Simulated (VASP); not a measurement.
# RuRh (P-6m2) in VASP: a series of runs, part 2 of 2

VASP 6.6.1. Earlier steps stand in the parts before.

## (3) Single point, PBEsol (biaxial strain in the a-b plane: +4.5 %)

INCAR reads:

```
PREC = Accurate
ENCUT = 520
EDIFF = 1E-6
ISMEAR = 0
SIGMA = 0.1
LREAL = F
LASPH = T
NELM = 100
ALGO = Fast
ISIF = 2
LWAVE = F
LCHARG = F
GGA = PS
NBANDS = 22
```

KPOINTS reads:

```
Automatic mesh
0
Gamma
  18 18 10
```

POSCAR reads:

```
RuRh
1.0
    2.8100352383      0.0000000000      0.0000000000
   -1.4050176191      2.4335619019      0.0000000000
    0.0000000000      0.0000000000      4.1668054928
Ru Rh
1 1
Direct
    0.0000000000      0.0000000000      0.5000000000
    0.6666666667      0.3333333333      0.0000000000
```

Potentials or basis: VASP PAW PBE potentials, release 64 (Ru_pv, Rh_pv).

Started as:

```
cat potpaw_PBE.64/Ru_pv/POTCAR potpaw_PBE.64/Rh_pv/POTCAR > POTCAR
mpirun -np 1 vasp_std > vasp.out
```

OUTCAR:

```text
PREC = Accurate
   ENCUT = 520
   EDIFF = 1E-6
   ISMEAR = 0
   LREAL = F
   LASPH = T
   NELM = 100
   ISIF = 2
   GGA = PS

 ion  position               nearest neighbor table
   1  0.000  0.000  0.500-   2 2.64   2 2.64   2 2.64   2 2.64   2 2.64   2 2.64
   2  0.667  0.333  0.000-   1 2.64   1 2.64   1 2.64   1 2.64   1 2.64   1 2.64

  LATTYP: Found a hexagonal cell.
 ALAT       =     2.8100352383
 C/A-ratio  =     1.4828303347

  Lattice vectors:

 A1 = (   2.8100352383,   0.0000000000,   0.0000000000)
 A2 = (  -1.4050176191,   2.4335619019,   0.0000000000)
 A3 = (   0.0000000000,   0.0000000000,   4.1668054928)

Analysis of symmetry for initial positions (statically):
=====================================================================
 Subroutine PRICEL returns:
 Original cell was already a primitive cell.

 Routine SETGRP: Setting up the symmetry group for a
 hexagonal supercell.

 Subroutine GETGRP returns: Found 12 space group operations
 (whereof 12 operations were pure point group operations)
 out of a pool of 24 trial point group operations.

The static configuration has the point symmetry D_3h.

Analysis of symmetry for dynamics (positions and initial velocities):
=====================================================================
 Subroutine PRICEL returns:
 Original cell was already a primitive cell.

 Routine SETGRP: Setting up the symmetry group for a
 hexagonal supercell.

 Subroutine GETGRP returns: Found 12 space group operations
 (whereof 12 operations were pure point group operations)
 out of a pool of 24 trial point group operations.

The dynamic configuration has the point symmetry D_3h.

 Subroutine INISYM returns: Found 12 space group operations
 (whereof 12 operations are pure point group operations),
 and found     1 'primitive' translations
[... 108 lines left out ...]
   EMIN   =  10.00;   EMAX   =-10.00  energy-range for DOS
   EFERMI =   0.00;   METHOD = LEGACY
   ISMEAR =     0;   SIGMA  =   0.10  broadening in eV -4-tet -1-fermi 0-gaus
   EFERMI_NEDOS =   21; number of points for ismear=-14 and -15
   IALGO  =     68    algorithm
   IMIX   =      4    mixing-type and parameters
     AMIX     =   0.40;   BMIX     =  1.00
     AMIX_MAG =   1.60;   BMIX_MAG =  1.00
  volume/ion in A,a.u.               =      14.25        96.14
  Fermi-wavevector in a.u.,A,eV,Ry     =   1.646727  3.111863 36.895068  2.711711
  Thomas-Fermi vector in A             =   2.736307
   LORBIT       =      0    0 simple, 1 ext, 2 COOP (PROOUT), +10 PAW based schemes
   GGA     = PS    functional components
   LHFCALC =     F    Hartree Fock is set to
   AEXX    =    0.0000 exact exchange contribution
   IVDW    =     0    specifies the selected vdW correction
   LEPSILON=     F    determine dielectric tensor
   LRPA    =     F    only Hartree local field effects (RPA)
 non-spin polarized calculation
 RMM-DIIS sequential band-by-band and
 Gauss-broadening in eV      SIGMA  =   0.10
  energy-cutoff  :      520.00
  volume of cell :       28.49
 maximum number of plane-waves:       780
 NGX is ok and might be reduce to    24
   NGX = 11   NGY = 11   NGZ = 15

 number of electron      28.9999992 magnetization

 Free energy of the ion-electron system (eV)
  ---------------------------------------------------
  ext. energy  EPLUGINS =         0.00000000
  ---------------------------------------------------
  free energy    TOTEN  =       -18.08578446 eV

  energy without entropy =      -18.07494469  energy(sigma->0) =      -18.08036458

 E-fermi :  11.6538     XC(G=0): -13.9814

 val. band max:       11.6381711832   @ k =   0.1111   0.1111   0.4000
 cond. band min:      11.6565819084   @ k =   0.5000  -0.0000   0.1000
 fundamental gap:      0.0184107251
 Fermi energy:        11.6538391490

 k-point     1 :       0.0000    0.0000    0.0000
  band No.  band energies     occupation
      1     -35.3815      2.00000
      2     -34.9320      2.00000
      3     -34.9320      2.00000
      4     -31.3680      2.00000
      5     -31.0408      2.00000
      6     -31.0408      2.00000
[... 589 lines left out ...]
     21      22.3745      0.00000
     22      23.2113      0.00000

 [... further k-points ...]

------------------------ aborting loop because EDIFF is reached ----------------------------------------

  FORCE on cell =-STRESS in cart. coord.  units (eV):
  Direction    XX          YY          ZZ          XY          YZ          ZX
  --------------------------------------------------------------------------------------
  -------------------------------------------------------------------------------------
  Total       -3.8605344     -3.8605344     -0.1433614     -0.0000000      0.0000000     -0.0000000
  in kB     -217.0704033   -217.0704033     -8.0609331     -0.0000000      0.0000000     -0.0000000
  external PRESSURE =    -147.4005799 kB  Pullay stress =       0.0000000 kB

 VOLUME and BASIS-vectors are now :
 -----------------------------------------------------------------------------
  energy-cutoff  :      520.00
  volume of cell :       28.49
      direct lattice vectors                 reciprocal lattice vectors
     2.810035238  0.000000000  0.000000000     0.355867423  0.205460153  0.000000000
    -1.405017619  2.433561902  0.000000000     0.000000000  0.410920305  0.000000000
     0.000000000  0.000000000  4.166805493     0.000000000  0.000000000  0.239992004

 POSITION                                       TOTAL-FORCE (eV/Angst)
 -----------------------------------------------------------------------------------
      0.00000      0.00000      2.08340        -0.000000      0.000000      0.000000
      1.40502      0.81119      0.00000         0.000000      0.000000      0.000000
 -----------------------------------------------------------------------------------
    total drift:                               -0.000000      0.000000      0.000000

  FREE ENERGIE OF THE ION-ELECTRON SYSTEM (eV)
  ---------------------------------------------------
  free  energy   TOTEN  =       -18.0857844622 eV

  energy  without entropy=      -18.0749446897  energy(sigma->0) =      -18.08036458
```

stdout:

```text
POSCAR found type information on POSCAR RuRh
 POSCAR found :  2 types and       2 ions
 scaLAPACK will be used
 -----------------------------------------------------------------------------
|                                                                             |
|                                                                             |
|     You enforced a specific xc type in the INCAR file but a different       |
|     I HOPE YOU KNOW WHAT YOU ARE DOING!                                     |
|                                                                             |
 -----------------------------------------------------------------------------

 LDA part: xc-table for (Slater+PW92), standard interpolation
 POSCAR, INCAR and KPOINTS ok, starting setup
 FFT: planning ... GRIDC
 FFT: planning ... GRID_SOFT
 FFT: planning ... GRID
 WAVECAR not read
 entering main loop
```

It took 42 s on 1 thread of Intel Xeon 6975P-C (Granite Rapids), shared host; peak memory 0.24 GiB.

What came out:

```yaml
Free_energy: -18.0858 eV
Pressure: -14.7 GPa
Band_gap_on_the_k_mesh: zero (an odd number of electrons rules out a gap without spin polarisation)
```

Levels at points of the mesh, in eV from the Fermi level:
| k point | band 11 | band 12 | band 13 | band 14 | band 15 | band 16 | band 17 | band 18 |
| --- | --- | --- | --- | --- | --- | --- | --- | --- |
| (0.00, 0.00, 0.00) | -2.29 | -2.29 | -2.15 | -2.01 | -2.01 | 0.55 | 0.55 | 1.64 |
| (0.50, 0.00, 0.00) | -2.32 | -2.05 | -1.55 | 0.01 | 1.19 | 1.34 | 2.93 | 4.98 |
| (0.00, 0.00, 0.50) | -3.10 | -3.10 | -2.89 | -2.39 | -0.25 | -0.25 | 0.28 | 0.28 |
| (0.50, 0.00, 0.50) | -2.07 | -1.35 | -0.40 | 0.12 | 0.18 | 1.19 | 2.51 | 2.78 |

Caveat: the cell differs from its parent crystal (biaxial strain in the a-b plane: +4.5 %); the cell stands under tension; the PAW data sets were made with another functional, which shifts forces and pressure a little.

## (4) Single point, PBEsol (biaxial strain in the a-b plane: -4.5 %)

INCAR reads:

```
SYSTEM = RuRh
ALGO = Normal
EDIFF = 1E-7
ENCUT = 520
GGA = PS
ISIF = 2
ISMEAR = 0
LASPH = .True.
LCHARG = .False.
LREAL = .False.
LWAVE = .False.
NBANDS = 22
NELM = 100
PREC = Accurate
SIGMA = 0.1
```

KPOINTS reads:

```
k-points
0
Gamma
  18 18 10
  0 0 0
```

POSCAR reads:

```
RuRh
1.0
    2.5680226340      0.0000000000      0.0000000000
   -1.2840113170      2.2239728386      0.0000000000
    0.0000000000      0.0000000000      4.3980567740
Ru Rh
1 1
Direct
    0.0000000000      0.0000000000      0.5000000000
    0.6666666667      0.3333333333      0.0000000000
```

Potentials or basis: VASP PAW PBE potentials, release 64 (Ru_pv, Rh_pv).

Started as:

```
cat potpaw_PBE.64/Ru_pv/POTCAR potpaw_PBE.64/Rh_pv/POTCAR > POTCAR
mpirun -np 1 vasp_std > vasp.out
```

OUTCAR:

```text
SYSTEM = RuRh
   EDIFF = 1E-7
   ENCUT = 520
   GGA = PS
   ISIF = 2
   ISMEAR = 0
   LASPH = .True.
   LREAL = .False.
   NELM = 100
   PREC = Accurate

 ion  position               nearest neighbor table
   1  0.000  0.000  0.500-   2 2.65   2 2.65   2 2.65   2 2.65   2 2.65   2 2.65
   2  0.667  0.333  0.000-   1 2.65   1 2.65   1 2.65   1 2.65   1 2.65   1 2.65

  LATTYP: Found a hexagonal cell.
 ALAT       =     2.5680226340
 C/A-ratio  =     1.7126238359

  Lattice vectors:

 A1 = (   2.5680226340,   0.0000000000,   0.0000000000)
 A2 = (  -1.2840113170,   2.2239728386,   0.0000000000)
 A3 = (   0.0000000000,   0.0000000000,   4.3980567740)

Analysis of symmetry for initial positions (statically):
=====================================================================
 Subroutine PRICEL returns:
 Original cell was already a primitive cell.

 Routine SETGRP: Setting up the symmetry group for a
 hexagonal supercell.

 Subroutine GETGRP returns: Found 12 space group operations
 (whereof 12 operations were pure point group operations)
 out of a pool of 24 trial point group operations.

The static configuration has the point symmetry D_3h.

[... 158 lines left out ...]

  energy without entropy =      -18.00341571  energy(sigma->0) =      -18.00723680

 E-fermi :  13.9639     XC(G=0): -14.7874

 val. band max:       13.9544299517   @ k =   0.5000   0.0000   0.3000
 cond. band min:      13.9660925410   @ k =   0.3333   0.3333   0.1000
 fundamental gap:      0.0116625893
 Fermi energy:        13.9639011359

 k-point     1 :       0.0000    0.0000    0.0000
  band No.  band energies     occupation
      1     -33.2464      2.00000
      2     -32.7189      2.00000
      3     -32.7189      2.00000
      4     -29.2627      2.00000
      5     -28.6082      2.00000
      6     -28.6082      2.00000
[... 589 lines left out ...]
     21      25.4895      0.00000
     22      27.1181      0.00000

 [... further k-points ...]

------------------------ aborting loop because EDIFF is reached ----------------------------------------

  FORCE on cell =-STRESS in cart. coord.  units (eV):
  Direction    XX          YY          ZZ          XY          YZ          ZX
  --------------------------------------------------------------------------------------
  -------------------------------------------------------------------------------------
  Total        5.9637537      5.9637537      0.3901939      0.0000000      0.0000000      0.0000000
  in kB      380.4005389    380.4005389     24.8886845      0.0000000      0.0000000      0.0000000
  external PRESSURE =     261.8965875 kB  Pullay stress =       0.0000000 kB

 VOLUME and BASIS-vectors are now :
 -----------------------------------------------------------------------------
  energy-cutoff  :      520.00
  volume of cell :       25.12
      direct lattice vectors                 reciprocal lattice vectors
     2.568022634  0.000000000  0.000000000     0.389404668  0.224822890  0.000000000
    -1.284011317  2.223972839  0.000000000     0.000000000  0.449645779  0.000000000
     0.000000000  0.000000000  4.398056774     0.000000000  0.000000000  0.227373145

 POSITION                                       TOTAL-FORCE (eV/Angst)
 -----------------------------------------------------------------------------------
      0.00000      0.00000      2.19903         0.000000      0.000000      0.000000
      1.28401      0.74132      0.00000        -0.000000      0.000000      0.000000
 -----------------------------------------------------------------------------------
    total drift:                               -0.000000      0.000000      0.000000

  FREE ENERGIE OF THE ION-ELECTRON SYSTEM (eV)
  ---------------------------------------------------
  free  energy   TOTEN  =       -18.0110578840 eV

  energy  without entropy=      -18.0034157093  energy(sigma->0) =      -18.00723680
```

OSZICAR:

```text
N       E                     dE             d eps       ncg     rms          rms(c)
DAV:   1     0.308777647978E+03    0.30878E+03   -0.17767E+04  9768   0.150E+03
DAV:   2    -0.127561147090E+02   -0.32153E+03   -0.31054E+03 10110   0.461E+02
DAV:   3    -0.193145013068E+02   -0.65584E+01   -0.65256E+01 11844   0.745E+01
DAV:   4    -0.193568158454E+02   -0.42315E-01   -0.42251E-01 11194   0.599E+00
DAV:   5    -0.193573158084E+02   -0.49996E-03   -0.49978E-03 10844   0.654E-01    0.215E+01
DAV:   6    -0.181547956008E+02    0.12025E+01   -0.30198E+00 11088   0.169E+01    0.751E+00
DAV:   7    -0.185558586660E+02   -0.40106E+00   -0.43082E+00 11172   0.141E+01    0.682E+00
DAV:   8    -0.180177775518E+02    0.53808E+00   -0.29135E+00 10980   0.116E+01    0.159E+00
DAV:   9    -0.180110657734E+02    0.67118E-02   -0.21948E-02 10866   0.145E+00    0.155E-01
DAV:  10    -0.180110491403E+02    0.16633E-04   -0.36971E-04 11876   0.194E-01    0.358E-02
DAV:  11    -0.180110565143E+02   -0.73739E-05   -0.20285E-05 11100   0.402E-02    0.108E-02
DAV:  12    -0.180110586128E+02   -0.20985E-05   -0.13405E-06 11172   0.125E-02    0.466E-03
DAV:  13    -0.180110578619E+02    0.75088E-06   -0.17670E-07  7944   0.327E-03    0.772E-04
DAV:  14    -0.180110578840E+02   -0.22090E-07   -0.11252E-08  6150   0.917E-04
   1 F= -.18011058E+02 E0= -.18007237E+02  d E =-.764217E-02
```

stdout:

```text
POSCAR found type information on POSCAR RuRh
 POSCAR found :  2 types and       2 ions
 scaLAPACK will be used
 -----------------------------------------------------------------------------
|                                                                             |
|                                                                             |
|     You enforced a specific xc type in the INCAR file but a different       |
|     I HOPE YOU KNOW WHAT YOU ARE DOING!                                     |
|                                                                             |
 -----------------------------------------------------------------------------

 LDA part: xc-table for (Slater+PW92), standard interpolation
 POSCAR, INCAR and KPOINTS ok, starting setup
 FFT: planning ... GRIDC
 FFT: planning ... GRID_SOFT
 FFT: planning ... GRID
 WAVECAR not read
 entering main loop
```

It took 47 s on 1 thread of Intel Xeon 6975P-C (Granite Rapids), shared host; peak memory 0.23 GiB.

What came out:

```
Free energy            : -18.0111 eV
Pressure               : 26.2 GPa
Band gap on the k mesh : zero (an odd number of electrons rules out a gap without spin polarisation)
```

Stress tensor (GPa, compression positive):
```
38.04  0.00  0.00
 0.00 38.04  0.00
 0.00  0.00  2.49
```

Caveat: the cell differs from its parent crystal (biaxial strain in the a-b plane: -4.5 %); the cell stands under pressure; the PAW data sets were made with another functional, which shifts forces and pressure a little.

## (5) Single point, PBEsol (biaxial strain in the a-b plane: -4.5 %, then relaxed in part)

INCAR reads:

```
PREC = Accurate
ENCUT = 520
EDIFF = 1E-7
ISMEAR = 0
SIGMA = 0.1
LREAL = False
LASPH = True
NELM = 100
ALGO = Normal
ISIF = 2
LWAVE = False
LCHARG = False
GGA = PS
NBANDS = 22
```

KPOINTS reads:

```
regular mesh
0
Gamma
  18 18 10
```

POSCAR: that of step 4 with these lines changed.

```diff
@@ -4,3 +4,3 @@
    -1.2840113170      2.2239728386      0.0000000000
-    0.0000000000      0.0000000000      4.3980567740
+    0.0000000000      0.0000000000      4.4152514485
 Ru Rh
```

Started as:

```
cat potpaw_PBE.64/Ru_pv/POTCAR potpaw_PBE.64/Rh_pv/POTCAR > POTCAR
mpirun -np 1 vasp_std > vasp.out
```

Run time: 47 s. Hardware: 1 thread of Intel Xeon 6975P-C (Granite Rapids), shared host; peak memory 0.23 GiB.

It converged, with:

| Quantity | Value |
| --- | --- |
| Free energy | -18.0119 eV |
| Pressure | 24.7 GPa |
| Band gap on the k mesh | zero (an odd number of electrons rules out a gap without spin polarisation) |

Stress tensor (GPa, compression positive):
```
37.07  0.00  0.00
 0.00 37.07  0.00
 0.00  0.00 -0.05
```

Levels at points of the mesh, in eV from the Fermi level:
```tsv
k point	band 10	band 11	band 12	band 13	band 14	band 15	band 16	band 17	band 18	band 19
(0.00, 0.00, 0.00)	-3.41	-3.41	-2.51	-2.51	-1.49	-1.49	0.06	0.83	0.83	9.22
(0.50, 0.00, 0.00)	-3.24	-3.15	-2.58	-1.99	0.91	1.13	2.34	3.95	6.30	10.17
(0.00, 0.00, 0.50)	-3.65	-3.53	-3.53	-2.98	-2.98	-0.38	-0.38	0.48	0.48	10.17
(0.50, 0.00, 0.50)	-5.53	-1.79	-0.93	-0.31	0.28	0.95	2.34	2.98	3.43	10.17
```

Caveat: the cell differs from its parent crystal (biaxial strain in the a-b plane: -4.5 %, then relaxed in part); the cell stands under pressure; the PAW data sets were made with another functional, which shifts forces and pressure a little.

## (6) The runs side by side

```csv
cell,gap on the mesh (eV),pressure (GPa)
"a = 2.810, b = 2.810, c = 4.162 Å, angles 90.0, 90.0, 120.0°, 2 atoms",none,-14.4
"a = 2.810, b = 2.810, c = 4.167 Å, angles 90.0, 90.0, 120.0°, 2 atoms",none,-14.7
"a = 2.568, b = 2.568, c = 4.398 Å, angles 90.0, 90.0, 120.0°, 2 atoms",none,26.2
"a = 2.568, b = 2.568, c = 4.415 Å, angles 90.0, 90.0, 120.0°, 2 atoms",none,24.7
```

Alike in all rows: task single point; level PBEsol; potentials or basis VASP PAW PBE potentials, release 64 (Ru_pv, Rh_pv); no spin polarisation; k mesh 18 × 18 × 10; cutoff (eV) 520; smearing gaussian 0.1 eV.

Caveats: the PAW data sets were made with another functional, which shifts forces and pressure a little; the cell stands under tension (at least some runs); the cell stands under pressure (at least some runs).

Absolute energies hang on the potentials; compare differences alone.
